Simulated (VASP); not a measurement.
# TiPd3 (Pm-3m) in VASP: single point with r2SCAN

Aim: the single point of TiPd3 with r2SCAN.

Everything below comes from runs of VASP 6.6.1. Logs are shortened: lines on timing, memory, paths and dates and some standing lists are left out, and cuts for length are marked.

## 1. The cell of the first run

It takes space group Pm-3m (No. 221, cubic). Conventional cell: a = 3.898 Å, b = 3.898 Å, c = 3.898 Å, α = 90.00°, β = 90.00°, γ = 90.00°. Within 3.6 Å of Ti (site symmetry m-3m) lie 12 Pd at 2.76 Å. Pd (site symmetry 4/mmm) has 4 Ti at 2.76 Å and 8 Pd at 2.76 Å within 3.6 Å.

## 2. Single point, r2SCAN

The input, POSCAR:

```
TiPd3
1.0
    3.8976635200      0.0000000000      0.0000000000
    0.0000000000      3.8976635200      0.0000000000
    0.0000000000      0.0000000000      3.8976635200
Ti Pd
1 3
Direct
    0.0000000000      0.0000000000      0.0000000000
    0.0000000000      0.5000000000      0.5000000000
    0.5000000000      0.0000000000      0.5000000000
    0.5000000000      0.5000000000      0.0000000000
```

The input, INCAR.step1:

```
PREC     = Accurate       # precision mode
ENCUT    = 550            # plane-wave cutoff, eV
ISMEAR   = -1             # smearing method
SIGMA    = 0.05           # smearing width, eV
LREAL    = F              # projectors in reciprocal space
LASPH    = T              # aspherical terms in the spheres
NELM     = 120            # most SCF steps
NBANDS   = 29             # bands
GGA      = PE             # functional
ALGO     = Normal         # electronic algorithm
EDIFF    = 1E-5           # SCF threshold, eV
LWAVE    = T              # write WAVECAR
LCHARG   = F              # write CHGCAR
GGA_COMPAT= F
```

The input, INCAR.step2:

```
PREC     = Accurate       # precision mode
ENCUT    = 550            # plane-wave cutoff, eV
EDIFF    = 1E-6           # SCF threshold, eV
ISMEAR   = -1             # smearing method
SIGMA    = 0.05           # smearing width, eV
LREAL    = F              # projectors in reciprocal space
LASPH    = T              # aspherical terms in the spheres
NELM     = 120            # most SCF steps
ALGO     = Normal         # electronic algorithm
ISIF     = 2              # what is computed and relaxed
LWAVE    = F              # write WAVECAR
LCHARG   = T              # write CHGCAR
METAGGA  = R2SCAN         # meta-GGA
LMIXTAU  = T            
LELF     = T              # ELF
LVHAR    = T            
NBANDS   = 29             # bands
ISTART   = 1            
GGA_COMPAT= F
```

The input, KPOINTS:

```
Automatic mesh
0
Gamma
  11 11 11
```

Potentials or basis: VASP PAW PBE potentials, release 64 (Ti_sv, Pd).

Launch:

```console
cat potpaw_PBE.64/Ti_sv/POTCAR potpaw_PBE.64/Pd/POTCAR > POTCAR
cp INCAR.step1 INCAR
mpirun -np 1 vasp_std > vasp.out
cp INCAR.step2 INCAR
mpirun -np 1 vasp_std > vasp.out
```

OUTCAR:

```text
PREC = Accurate
   ENCUT = 550
   EDIFF = 1E-6
   ISMEAR = -1
   LREAL = F
   LASPH = T
   NELM = 120
   ISIF = 2
   METAGGA = R2SCAN
   ISTART = 1

 ion  position               nearest neighbor table
   1  0.000  0.000  0.000-   2 2.76   3 2.76   4 2.76   2 2.76   3 2.76   2 2.76   4 2.76   2 2.76
                             3 2.76   4 2.76   3 2.76   4 2.76
   2  0.000  0.500  0.500-   1 2.76   3 2.76   4 2.76   1 2.76   4 2.76   1 2.76   3 2.76   1 2.76
                             3 2.76   4 2.76   4 2.76   3 2.76
   3  0.500  0.000  0.500-   1 2.76   2 2.76   4 2.76   1 2.76   4 2.76   2 2.76   4 2.76   4 2.76
                             1 2.76   2 2.76   1 2.76   2 2.76
   4  0.500  0.500  0.000-   1 2.76   2 2.76   3 2.76   2 2.76   3 2.76   1 2.76   3 2.76   3 2.76
                             1 2.76   2 2.76   2 2.76   1 2.76

  LATTYP: Found a simple cubic cell.
 ALAT       =     3.8976635200

  Lattice vectors:

 A1 = (   3.8976635200,   0.0000000000,   0.0000000000)
 A2 = (   0.0000000000,   3.8976635200,   0.0000000000)
 A3 = (   0.0000000000,   0.0000000000,   3.8976635200)

Analysis of symmetry for initial positions (statically):
=====================================================================
 Subroutine PRICEL returns:
 Original cell was already a primitive cell.

 Routine SETGRP: Setting up the symmetry group for a
 simple cubic supercell.

 Subroutine GETGRP returns: Found 48 space group operations
 (whereof 48 operations were pure point group operations)
 out of a pool of 48 trial point group operations.

The static configuration has the point symmetry O_h .

Analysis of symmetry for dynamics (positions and initial velocities):
=====================================================================
 Subroutine PRICEL returns:
 Original cell was already a primitive cell.

 Routine SETGRP: Setting up the symmetry group for a
 simple cubic supercell.

 Subroutine GETGRP returns: Found 48 space group operations
 (whereof 48 operations were pure point group operations)
 out of a pool of 48 trial point group operations.

The dynamic configuration has the point symmetry O_h .

 Subroutine INISYM returns: Found 48 space group operations
 (whereof 48 operations are pure point group operations),
 and found     1 'primitive' translations

----------------------------------------------------------------------------------------

                                     Primitive cell

  volume of cell :      59.2125
[... 93 lines left out ...]
   EDIFF  = 0.1E-05   stopping-criterion for ELM
   LREAL  =      F    real-space projection
   EDIFFG = 0.1E-04   stopping-criterion for IOM
   NSW    =      0    number of steps for IOM
   IBRION =     -1    ionic relax: 0-MD 1-quasi-New 2-CG
   NFREE  =      0    steps in history (QN), initial steepest desc. (CG)
   ISIF   =      2    stress and relaxation
   ISYM   =      2    0-nonsym 1-usesym 2-fastsym
   POTIM  = 0.5000    time-step for ionic-motion
   TEBEG  =    0.0;   TEEND  =   0.0 temperature during run
   PSTRESS=    0.0 pullay stress
   NELECT =      42.0000    total number of electrons
   NUPDOWN=      -1.0000    fix difference up-down
   EMIN   =  10.00;   EMAX   =-10.00  energy-range for DOS
   EFERMI =   0.00;   METHOD = LEGACY
   ISMEAR =    -1;   SIGMA  =   0.05  broadening in eV -4-tet -1-fermi 0-gaus
   EFERMI_NEDOS =   21; number of points for ismear=-14 and -15
   IALGO  =     38    algorithm
   IMIX   =      4    mixing-type and parameters
     AMIX     =   0.40;   BMIX     =  1.00
     AMIX_MAG =   1.60;   BMIX_MAG =  1.00
  volume/ion in A,a.u.               =      14.80        99.90
  Fermi-wavevector in a.u.,A,eV,Ry     =   1.460002  2.759005 29.002276  2.131607
  Thomas-Fermi vector in A             =   2.576503
   LORBIT       =      0    0 simple, 1 ext, 2 COOP (PROOUT), +10 PAW based schemes
   METAGGA = R2SCAN    functional components
   LHFCALC =     F    Hartree Fock is set to
   AEXX    =    0.0000 exact exchange contribution
   IVDW    =     0    specifies the selected vdW correction
   LEPSILON=     F    determine dielectric tensor
   LRPA    =     F    only Hartree local field effects (RPA)
 non-spin polarized calculation
  energy-cutoff  :      550.00
  volume of cell :       59.21
 maximum number of plane-waves:      1759
 NGX is ok and might be reduce to    30
   NGX = 15   NGY = 15   NGZ = 15

 number of electron      42.0000022 magnetization

 Free energy of the ion-electron system (eV)
  ---------------------------------------------------
  ext. energy  EPLUGINS =         0.00000000
  ---------------------------------------------------
  free energy    TOTEN  =       -84.45440194 eV

  energy without entropy =      -84.44260865  energy(sigma->0) =      -84.44850530

 E-fermi :  10.7327     XC(G=0): -14.0144

 val. band max:       10.7236886275   @ k =   0.4545   0.0909   0.0909
 cond. band min:      10.7862993983   @ k =   0.1818   0.0909   0.0909
 fundamental gap:      0.0626107707
 Fermi energy:        10.7326775827

 k-point     1 :       0.0000    0.0000    0.0000
  band No.  band energies     occupation
      1     -49.9585      2.00000
      2     -25.1225      2.00000
      3     -25.1225      2.00000
      4     -25.1225      2.00000
      5       2.4946      2.00000
      6       4.3066      2.00000
[... 757 lines left out ...]
     28      15.8246      0.00000
     29      20.3735      0.00000

 [... further k-points ...]

------------------------ aborting loop because EDIFF is reached ----------------------------------------

  FORCE on cell =-STRESS in cart. coord.  units (eV):
  Direction    XX          YY          ZZ          XY          YZ          ZX
  --------------------------------------------------------------------------------------
  -------------------------------------------------------------------------------------
  Total        0.0241528      0.0241528      0.0241528      0.0000000      0.0000000     -0.0000000
  in kB        0.6535281      0.6535281      0.6535281      0.0000000      0.0000000     -0.0000000
  external PRESSURE =       0.6535281 kB  Pullay stress =       0.0000000 kB

 VOLUME and BASIS-vectors are now :
 -----------------------------------------------------------------------------
  energy-cutoff  :      550.00
  volume of cell :       59.21
      direct lattice vectors                 reciprocal lattice vectors
     3.897663520  0.000000000  0.000000000     0.256563963  0.000000000  0.000000000
     0.000000000  3.897663520  0.000000000     0.000000000  0.256563963  0.000000000
     0.000000000  0.000000000  3.897663520     0.000000000  0.000000000  0.256563963

 POSITION                                       TOTAL-FORCE (eV/Angst)
 -----------------------------------------------------------------------------------
      0.00000      0.00000      0.00000         0.000000      0.000000      0.000000
      0.00000      1.94883      1.94883         0.000000      0.000000      0.000000
      1.94883      0.00000      1.94883         0.000000      0.000000      0.000000
      1.94883      1.94883      0.00000         0.000000      0.000000      0.000000
 -----------------------------------------------------------------------------------
    total drift:                                0.000000      0.000000     -0.000000

  FREE ENERGIE OF THE ION-ELECTRON SYSTEM (eV)
  ---------------------------------------------------
  free  energy   TOTEN  =       -84.4544019390 eV

  energy  without entropy=      -84.4426086533  energy(sigma->0) =      -84.44850530
```

OUTCAR.step1:

```text
PREC = Accurate
   ENCUT = 550
   ISMEAR = -1
   LREAL = F
   LASPH = T
[... 999 lines left out ...]
      0.00000      0.00000      0.00000         0.000000      0.000000      0.000000
      0.00000      1.94883      1.94883         0.000000      0.000000      0.000000
      1.94883      0.00000      1.94883         0.000000      0.000000      0.000000
      1.94883      1.94883      0.00000         0.000000      0.000000      0.000000
 -----------------------------------------------------------------------------------
    total drift:                                0.000000      0.000000     -0.000000

  FREE ENERGIE OF THE ION-ELECTRON SYSTEM (eV)
  ---------------------------------------------------
  free  energy   TOTEN  =       -26.0414174334 eV

  energy  without entropy=      -26.0282902660  energy(sigma->0) =      -26.03485385
```

Run time: 5.5 min. Hardware: 1 thread of Intel Xeon 8481C, shared host; peak memory 0.23 GiB.

What came out:

```
Free energy            : -84.4544 eV
Pressure               : 0.1 GPa
Band gap on the k mesh : zero (bands 21 and 22 overlap by 1.30 eV)
```

Levels at points of the mesh, in eV from the Fermi level:
```csv
k point,band 18,band 19,band 20,band 21,band 22,band 23,band 24,band 25
"(0.00, 0.00, 0.00)",-0.71,-0.71,-0.71,1.18,1.18,1.74,1.74,1.74
```

Caveat: the PAW data sets were made with another functional, which shifts forces and pressure a little.

The gap in the log of VASP goes by the Fermi energy; the results here count the filled bands.